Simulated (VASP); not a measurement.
# Si (P3m1) in VASP: a series of runs

Runs on Si. Level: r2SCAN. Tasks: single point.

Everything below comes from runs of VASP 6.6.1. Logs are shortened: lines on timing, memory, paths and dates and some standing lists are left out, and cuts for length are marked.

## 1. The cell of the first run

Symmetry: P3m1, No. 156, trigonal system. Conventional cell: a = 3.832 Å, b = 3.832 Å, c = 6.342 Å, α = 90.00°, β = 90.00°, γ = 120.00°. Si (site symmetry 3m) has 4 Si at 2.28 to 2.64 Å within 3.0 Å. Within 3.1 Å of Si (site symmetry 3m) lie 4 Si at 2.35 to 2.37 Å. Si (site symmetry 3m) has 4 Si at 2.35 to 2.64 Å within 3.1 Å. Within 3.0 Å of Si (site symmetry 3m) lie 4 Si at 2.28 to 2.37 Å.

## 2. Single point, r2SCAN (atom 1 (Si) moved -0.270 Å along Cartesian [0 0 1])

Contents of POSCAR:

```
Si
1.0
    3.8319083582      0.0000000000      0.0000000000
   -1.9159541791      3.3185299832      0.0000000000
    0.0000000000      0.0000000000      6.3418199288
Si
4
Direct
    0.3333333333      0.6666666667      0.0205163489
    0.6666666667      0.3333333333      0.5630908785
    0.3333333333      0.6666666667      0.4369091215
    0.6666666667      0.3333333333      0.9369091215
```

Contents of INCAR.step1:

```
SYSTEM = Si
PREC     = Accurate       ! precision mode
ENCUT    = 520            ! plane-wave cutoff, eV
ISMEAR   = 0              ! smearing method
SIGMA    = 0.05           ! smearing width, eV
LREAL    = .False.        ! projectors in reciprocal space
LASPH    = .True.         ! aspherical terms in the spheres
NELM     = 100            ! most SCF steps
NBANDS   = 16             ! bands
GGA      = PE             ! functional
ALGO     = Normal         ! electronic algorithm
EDIFF    = 1E-4           ! SCF threshold, eV
LWAVE    = .True.         ! write WAVECAR
LCHARG   = .False.        ! write CHGCAR
```

Contents of INCAR.step2:

```
SYSTEM = Si
PREC     = Accurate       ! precision mode
ENCUT    = 520            ! plane-wave cutoff, eV
EDIFF    = 1E-7           ! SCF threshold, eV
ISMEAR   = 0              ! smearing method
SIGMA    = 0.05           ! smearing width, eV
LREAL    = .False.        ! projectors in reciprocal space
LASPH    = .True.         ! aspherical terms in the spheres
NELM     = 100            ! most SCF steps
ALGO     = Normal         ! electronic algorithm
ISIF     = 2              ! what is computed and relaxed
LWAVE    = .False.        ! write WAVECAR
LCHARG   = .False.        ! write CHGCAR
METAGGA  = R2SCAN         ! meta-GGA
LMIXTAU  = .True.       
NBANDS   = 16             ! bands
ISTART   = 1
```

Contents of KPOINTS:

```
Automatic mesh
0
Gamma
  12 12 4
  0 0 0
```

Potentials or basis: VASP PAW PBE potentials, release 64 (Si).

Started as:

```
$ cat potpaw_PBE.64/Si/POTCAR > POTCAR
$ cp INCAR.step1 INCAR
$ mpirun -np 1 vasp_std > vasp.out
$ cp INCAR.step2 INCAR
$ mpirun -np 1 vasp_std > vasp.out
```

OUTCAR:

```text
SYSTEM = Si
   PREC = Accurate
   ENCUT = 520
   EDIFF = 1E-7
   ISMEAR = 0
   LREAL = .False.
   LASPH = .True.
   NELM = 100
   ISIF = 2
   METAGGA = R2SCAN
   ISTART = 1

 ion  position               nearest neighbor table
   1  0.333  0.667  0.021-   4 2.28   4 2.28   4 2.28   3 2.64
   2  0.667  0.333  0.563-   3 2.35   3 2.35   3 2.35   4 2.37
   3  0.333  0.667  0.437-   2 2.35   2 2.35   2 2.35   1 2.64
   4  0.667  0.333  0.937-   1 2.28   1 2.28   1 2.28   2 2.37

  LATTYP: Found a hexagonal cell.
 ALAT       =     3.8319083582
 C/A-ratio  =     1.6550030262

  Lattice vectors:

 A1 = (   3.8319083582,   0.0000000000,   0.0000000000)
 A2 = (  -1.9159541791,   3.3185299832,   0.0000000000)
 A3 = (   0.0000000000,   0.0000000000,   6.3418199288)

Analysis of symmetry for initial positions (statically):
=====================================================================
 Subroutine PRICEL returns:
 Original cell was already a primitive cell.

 Routine SETGRP: Setting up the symmetry group for a
 hexagonal supercell.

 Subroutine GETGRP returns: Found  6 space group operations
 (whereof  6 operations were pure point group operations)
 out of a pool of 24 trial point group operations.

The static configuration has the point symmetry C_3v.

Analysis of symmetry for dynamics (positions and initial velocities):
=====================================================================
 Subroutine PRICEL returns:
 Original cell was already a primitive cell.

 Routine SETGRP: Setting up the symmetry group for a
 hexagonal supercell.

 Subroutine GETGRP returns: Found  6 space group operations
 (whereof  6 operations were pure point group operations)
 out of a pool of 24 trial point group operations.

The dynamic configuration has the point symmetry C_3v.

 Subroutine INISYM returns: Found  6 space group operations
 (whereof  6 operations are pure point group operations),
 and found     1 'primitive' translations

----------------------------------------------------------------------------------------

                                     Primitive cell

  volume of cell :      80.6445

  direct lattice vectors                    reciprocal lattice vectors
     3.831908358  0.000000000  0.000000000     0.260966575  0.150669122  0.000000000
    -1.915954179  3.318529983  0.000000000     0.000000000  0.301338245  0.000000000
     0.000000000  0.000000000  6.341819929     0.000000000  0.000000000  0.157683443

  length of vectors
     3.831908358  3.831908358  6.341819929     0.301338245  0.301338245  0.157683443

  position of ions in fractional coordinates (direct lattice)
     0.333333333  0.666666667  0.020516349
     0.666666667  0.333333333  0.563090878
     0.333333333  0.666666667  0.436909122
     0.666666667  0.333333333  0.936909122

  ion indices of the primitive-cell ions
   primitive index   ion index
                 1           1
                 2           2
                 3           3
                 4           4

----------------------------------------------------------------------------------------

 KPOINTS: Automatic mesh

Automatic generation of k-mesh.
 Grid dimensions read from file:
 generate k-points for:   12   12    4

 Generating k-lattice:

  Cartesian coordinates                     Fractional coordinates (reciprocal lattice)
     0.021747215  0.012555760  0.000000000     0.083333333  0.000000000  0.000000000
     0.000000000  0.025111520  0.000000000     0.000000000  0.083333333  0.000000000
     0.000000000  0.000000000  0.039420861     0.000000000  0.000000000  0.250000000

  Length of vectors
     0.025111520  0.025111520  0.039420861

  Shift w.r.t. Gamma in fractional coordinates (k-lattice)
     0.000000000  0.000000000  0.000000000

 Subroutine IBZKPT returns following result:
 ===========================================

 Found     69 irreducible k-points:

 Following reciprocal coordinates:
            Coordinates               Weight
  0.000000  0.000000  0.000000      1.000000
  0.083333  0.000000  0.000000      6.000000
  0.166667 -0.000000  0.000000      6.000000
  0.250000  0.000000  0.000000      6.000000
  0.333333 -0.000000  0.000000      6.000000
  0.416667  0.000000  0.000000      6.000000
[... 16 lines left out ...]
  0.166667 -0.000000  0.250000      6.000000
  0.000000  0.166667  0.250000      6.000000
 [... further k-points ...]
   k-points           NKPTS =     69   k-points in BZ     NKDIM =     69   number of bands    NBANDS=     16
   number of dos      NEDOS =    301   number of ions     NIONS =      4
   total plane-waves  NPLWV =  37632
   dimension x,y,z NGX =    28 NGY =   28 NGZ =   48
   dimension x,y,z NGXF=    56 NGYF=   56 NGZF=   96
   ions per type =               4
   NGX,Y,Z   is equivalent  to a cutoff of  12.15, 12.15, 12.58 a.u.
   NGXF,Y,Z  is equivalent  to a cutoff of  24.30, 24.30, 25.17 a.u.
 SYSTEM =  Si
[... 60 lines left out ...]
 cond. band min:       6.2521379443   @ k =   0.0000   0.0000   0.0000
 fundamental gap:      0.0802077657
 Fermi energy:         6.2520718315

 k-point     1 :       0.0000    0.0000    0.0000
  band No.  band energies     occupation
      1      -6.9677      2.00000
      2      -4.6145      2.00000
      3      -1.0844      2.00000
      4       3.9682      2.00000
      5       3.9682      2.00000
      6       5.7169      2.00000
[... 8 lines left out ...]
     15      10.1536      0.00000
     16      12.4121      0.00000

 k-point     2 :       0.0833    0.0000    0.0000
  band No.  band energies     occupation
      1      -6.8817      2.00000
      2      -4.5275      2.00000
      3      -1.0330      2.00000
      4       3.2871      2.00000
      5       3.7999      2.00000
      6       5.0997      2.00000
[... 8 lines left out ...]
     15      10.6747      0.00000
     16      11.8571      0.00000

 k-point     3 :       0.1667   -0.0000    0.0000
  band No.  band energies     occupation
      1      -6.6257      2.00000
      2      -4.2685      2.00000
      3      -0.9131      2.00000
      4       2.0655      2.00000
      5       3.4201      2.00000
      6       3.8585      2.00000
[... 8 lines left out ...]
     15      11.1995      0.00000
     16      12.1288      0.00000

 k-point     4 :       0.2500    0.0000    0.0000
  band No.  band energies     occupation
      1      -6.2074      2.00000
      2      -3.8441      2.00000
      3      -0.9201      2.00000
      4       1.0391      2.00000
      5       2.5138      2.00000
      6       3.0137      2.00000
[... 8 lines left out ...]
     15      11.8739      0.00000
     16      12.8308      0.00000

 k-point     5 :       0.3333   -0.0000    0.0000
  band No.  band energies     occupation
      1      -5.6472      2.00000
      2      -3.2729      2.00000
      3      -1.4961      2.00000
      4       0.7120      2.00000
      5       1.3117      2.00000
      6       2.6828      2.00000
[... 8 lines left out ...]
     15      12.9870      0.00000
     16      13.1980      0.00000

 k-point     6 :       0.4167    0.0000    0.0000
  band No.  band energies     occupation
      1      -5.0140      2.00000
      2      -2.6214      2.00000
      3      -2.3776      2.00000
      4       0.0338      2.00000
      5       1.1973      2.00000
      6       2.4722      2.00000
[... 8 lines left out ...]
     15      13.1010      0.00000
     16      14.1925      0.00000
[... 267 lines left out ...]
 k-point    21 :       0.0833    0.0000    0.2500
  band No.  band energies     occupation
      1      -6.7127      2.00000
      2      -5.0309      2.00000
      3      -0.1055      2.00000
      4       3.3997      2.00000
      5       3.9058      2.00000
      6       4.3043      2.00000
[... 8 lines left out ...]
     15      11.0092      0.00000
     16      12.7429      0.00000

 k-point    22 :       0.0000    0.0833    0.2500
  band No.  band energies     occupation
      1      -6.7127      2.00000
      2      -5.0309      2.00000
      3      -0.1055      2.00000
      4       3.4063      2.00000
      5       3.9044      2.00000
      6       4.2873      2.00000
[... 8 lines left out ...]
     15      11.0966      0.00000
     16      12.7508      0.00000

 k-point    23 :       0.1667   -0.0000    0.2500
  band No.  band energies     occupation
      1      -6.4572      2.00000
      2      -4.7753      2.00000
      3      -0.0261      2.00000
      4       2.2196      2.00000
      5       3.3734      2.00000
      6       3.5308      2.00000
[... 8 lines left out ...]
     15      11.4554      0.00000
     16      12.6235      0.00000

 k-point    24 :       0.0000    0.1667    0.2500
  band No.  band energies     occupation
      1      -6.4572      2.00000
      2      -4.7753      2.00000
      3      -0.0273      2.00000
      4       2.2382      2.00000
      5       3.3362      2.00000
      6       3.5293      2.00000
[... 8 lines left out ...]
     15      11.8011      0.00000
     16      12.5115      0.00000

 [... further k-points ...]
[... 5 lines left out ...]
  --------------------------------------------------------------------------------------
  -------------------------------------------------------------------------------------
  Total        1.5228582      1.5228582     -1.5190001      0.0000000      0.0000000      0.0000000
  in kB       30.2548698     30.2548698    -30.1782205      0.0000000      0.0000000      0.0000000
  external PRESSURE =      10.1105064 kB  Pullay stress =       0.0000000 kB

 VOLUME and BASIS-vectors are now :
 -----------------------------------------------------------------------------
  energy-cutoff  :      520.00
  volume of cell :       80.64
      direct lattice vectors                 reciprocal lattice vectors
     3.831908358  0.000000000  0.000000000     0.260966575  0.150669122  0.000000000
    -1.915954179  3.318529983  0.000000000     0.000000000  0.301338245  0.000000000
     0.000000000  0.000000000  6.341819929     0.000000000  0.000000000  0.157683443

 POSITION                                       TOTAL-FORCE (eV/Angst)
 -----------------------------------------------------------------------------------
     -0.00000      2.21235      0.13011         0.000000      0.000000      2.761894
      1.91595      1.10618      3.57102        -0.000000     -0.000000     -0.421392
     -0.00000      2.21235      2.77080         0.000000      0.000000     -1.141577
      1.91595      1.10618      5.94171        -0.000000      0.000000     -1.198924
 -----------------------------------------------------------------------------------
    total drift:                               -0.000000      0.000000      0.000043

  FREE ENERGIE OF THE ION-ELECTRON SYSTEM (eV)
  ---------------------------------------------------
  free  energy   TOTEN  =       -34.6206084660 eV

  energy  without entropy=      -34.6204366664  energy(sigma->0) =      -34.62052257
```

Wall time 3.4 min (1 thread of Intel Xeon 6975P-C, shared host); peak memory 0.22 GiB.

What came out:

```
Free energy   : -34.6206 eV
Pressure      : 1.0 GPa
Largest force : 2.762 eV/Å
```

Forces in eV/Å, atoms in the order of the input:
```
Si   0.000  0.000  2.762
Si   0.000  0.000 -0.421
Si   0.000  0.000 -1.142
Si   0.000  0.000 -1.199
```

Levels at points of the mesh, in eV from the Fermi level:
```
           k point  band 5  band 6  band 7  band 8  band 9  band 10  band 11  band 12
(0.00, 0.00, 0.00)   -2.28   -0.54   -0.54    0.00    0.84     1.86     1.86     1.94
(0.50, 0.00, 0.00)   -4.84   -3.85   -3.02   -2.05    0.03     2.20     3.51     3.52
(0.00, 0.00, 0.50)   -2.04   -2.04   -1.03   -1.03    1.14     2.10     2.41     2.41
(0.50, 0.00, 0.50)   -3.57   -2.87   -2.61   -2.20    0.50     0.82     1.28     1.76
```

Caveat: the cell differs from its parent crystal (atom 1 (Si) moved -0.270 Å along Cartesian [0 0 1]); the PAW data sets were made with another functional, which shifts forces and pressure a little.

## 3. Single point, r2SCAN (atom 1 (Si) moved +0.180 Å along Cartesian [0 0 1])

Edit POSCAR of step 2 so:

```diff
@@ -8,3 +8,3 @@
 Direct
-    0.3333333333      0.6666666667      0.0205163489
+    0.3333333333      0.6666666667      0.0914738982
     0.6666666667      0.3333333333      0.5630908785
```

Contents of INCAR.step1:

```
SYSTEM = Si
ALGO = Normal ; EDIFF = 1E-4
ENCUT = 520 ; GGA = PE
ISMEAR = 0 ; LASPH = .TRUE.
LCHARG = .FALSE. ; LREAL = .FALSE.
LWAVE = .TRUE. ; NBANDS = 16
NELM = 80 ; PREC = Accurate
SIGMA = 0.05
```

Contents of INCAR.step2:

```
SYSTEM = Si
ALGO = Normal ; EDIFF = 1E-6
ENCUT = 520 ; ISIF = 2
ISMEAR = 0 ; ISTART = 1
LASPH = .TRUE. ; LCHARG = .FALSE.
LMIXTAU = .TRUE. ; LREAL = .FALSE.
LWAVE = .FALSE. ; METAGGA = R2SCAN
NBANDS = 16 ; NELM = 80
PREC = Accurate ; SIGMA = 0.05
```

Contents of KPOINTS:

```
k-points
0
G
  12 12 4
  0 0 0
```

Potentials or basis: VASP PAW PBE potentials, release 64 (Si).

Started as:

```
$ cat potpaw_PBE.64/Si/POTCAR > POTCAR
$ cp INCAR.step1 INCAR
$ mpirun -np 1 vasp_std > vasp.out
$ cp INCAR.step2 INCAR
$ mpirun -np 1 vasp_std > vasp.out
```

Run time: 2.4 min. Hardware: 1 thread of Intel Xeon 6975P-C, shared host; peak memory 0.22 GiB.

It converged, with:

```
Free energy            : -34.7632 eV
Pressure               : 0.4 GPa
Largest force          : 3.424 eV/Å
Band gap on the k mesh : 0.31 eV (least direct gap 1.10 eV)
```

Forces in eV/Å, atoms in the order of the input:
```
Si   0.000  0.000 -3.424
Si   0.000  0.000  0.268
Si   0.000  0.000  1.948
Si   0.000  0.000  1.208
```

Stress tensor (GPa, compression positive):
```
-1.94  0.00  0.00
 0.00 -1.94  0.00
 0.00  0.00  5.13
```

Levels at points of the mesh, in eV from the valence-band top:
| k point | band 5 | band 6 | band 7 | band 8 | band 9 | band 10 | band 11 | band 12 |
| --- | --- | --- | --- | --- | --- | --- | --- | --- |
| (0.00, 0.00, 0.00) | -1.96 | -1.25 | 0.00 | 0.00 | 1.10 | 1.66 | 1.66 | 2.46 |
| (0.50, 0.00, 0.00) | -5.42 | -3.74 | -3.57 | -1.56 | 0.32 | 2.45 | 2.46 | 2.58 |
| (0.00, 0.00, 0.50) | -1.59 | -1.59 | -0.83 | -0.83 | 1.58 | 2.29 | 2.63 | 2.63 |
| (0.50, 0.00, 0.50) | -3.33 | -3.15 | -2.94 | -2.42 | 0.51 | 0.83 | 1.45 | 2.00 |

Caveat: the cell differs from its parent crystal (atom 1 (Si) moved +0.180 Å along Cartesian [0 0 1]); the PAW data sets were made with another functional, which shifts forces and pressure a little. A k mesh can miss the band edges.

## 4. Single point, r2SCAN (atom 1 (Si) moved +0.450 Å along Cartesian [0 0 1])

Edit POSCAR of step 3 so:

```diff
@@ -8,3 +8,3 @@
 Direct
-    0.3333333333      0.6666666667      0.0914738982
+    0.3333333333      0.6666666667      0.1340484278
     0.6666666667      0.3333333333      0.5630908785
```

Contents of INCAR.step1:

```
SYSTEM = Si
ALGO     = Normal         ! electronic algorithm
EDIFF    = 1E-4           ! SCF threshold, eV
ENCUT    = 520            ! plane-wave cutoff, eV
GGA      = PE             ! functional
ISMEAR   = 0              ! smearing method
LASPH    = .True.         ! aspherical terms in the spheres
LCHARG   = .False.        ! write CHGCAR
LREAL    = .False.        ! projectors in reciprocal space
LWAVE    = .True.         ! write WAVECAR
NBANDS   = 16             ! bands
NELM     = 100            ! most SCF steps
PREC     = Accurate       ! precision mode
SIGMA    = 0.05           ! smearing width, eV
```

Contents of INCAR.step2:

```
SYSTEM = Si
ALGO     = Normal         ! electronic algorithm
EDIFF    = 1E-6           ! SCF threshold, eV
ENCUT    = 520            ! plane-wave cutoff, eV
ISIF     = 2              ! what is computed and relaxed
ISMEAR   = 0              ! smearing method
ISTART   = 1            
LASPH    = .True.         ! aspherical terms in the spheres
LCHARG   = .False.        ! write CHGCAR
LMIXTAU  = .True.       
LREAL    = .False.        ! projectors in reciprocal space
LWAVE    = .False.        ! write WAVECAR
METAGGA  = R2SCAN         ! meta-GGA
NBANDS   = 16             ! bands
NELM     = 100            ! most SCF steps
PREC     = Accurate       ! precision mode
SIGMA    = 0.05           ! smearing width, eV
```

Contents of KPOINTS:

```
k-points
0
Gamma
  12 12 4
  0 0 0
```

Started as:

```
$ cat potpaw_PBE.64/Si/POTCAR > POTCAR
$ cp INCAR.step1 INCAR
$ mpirun -np 1 vasp_std > vasp.out
$ cp INCAR.step2 INCAR
$ mpirun -np 1 vasp_std > vasp.out
```

Wall time 2.7 min (1 thread of Intel Xeon 6975P-C, shared host); peak memory 0.22 GiB.

It converged, with:

```yaml
Free_energy: -32.7948 eV
Pressure: 6.0 GPa
Largest_force: 11.981 eV/Å
Band_gap_on_the_k_mesh: zero (bands 8 and 9 overlap by 0.83 eV)
```

Forces on the atoms (eV/Å):
```
Si    0.000   0.000 -11.981
Si    0.000   0.000   0.796
Si    0.000   0.000   8.601
Si    0.000   0.000   2.584
```

Stress tensor (GPa, compression positive):
```
-3.56  0.00  0.00
 0.00 -3.56  0.00
 0.00  0.00 25.23
```

Levels at points of the mesh, in eV from the Fermi level:
| k point | band 4 | band 5 | band 6 | band 7 | band 8 | band 9 | band 10 | band 11 | band 12 | band 13 |
| --- | --- | --- | --- | --- | --- | --- | --- | --- | --- | --- |
| (0.00, 0.00, 0.00) | -2.29 | -2.29 | -1.94 | 0.57 | 0.57 | 1.05 | 1.25 | 1.25 | 2.54 | 3.94 |
| (0.50, 0.00, 0.00) | -6.36 | -5.45 | -4.12 | -3.86 | -1.01 | 0.19 | 1.84 | 1.86 | 2.65 | 4.83 |
| (0.00, 0.00, 0.50) | -4.90 | -2.10 | -2.10 | -0.33 | -0.33 | 1.21 | 2.28 | 2.28 | 2.92 | 3.40 |
| (0.50, 0.00, 0.50) | -7.21 | -3.73 | -3.62 | -2.93 | -1.88 | -0.08 | 0.62 | 1.31 | 2.59 | 4.30 |

Caveat: the cell differs from its parent crystal (atom 1 (Si) moved +0.450 Å along Cartesian [0 0 1]); the cell stands under pressure; the PAW data sets were made with another functional, which shifts forces and pressure a little.

## 5. Summary

```tsv
cell	gap on the mesh (eV)	pressure (GPa)	largest force (eV/Å)
as given, atomic positions A	-	1.0	2.76
as given, atomic positions B	0.31	0.4	3.42
as given, atomic positions C	none	6.0	11.98
```

Alike in all rows: task single point; level r2SCAN; potentials or basis VASP PAW PBE potentials, release 64 (Si); no spin polarisation; k mesh 12 × 12 × 4; cutoff (eV) 520; smearing gaussian 0.05 eV.

Caveats: the PAW data sets were made with another functional, which shifts forces and pressure a little; the cell stands under pressure (at least some runs).

Absolute energies hang on the potentials; compare differences alone.
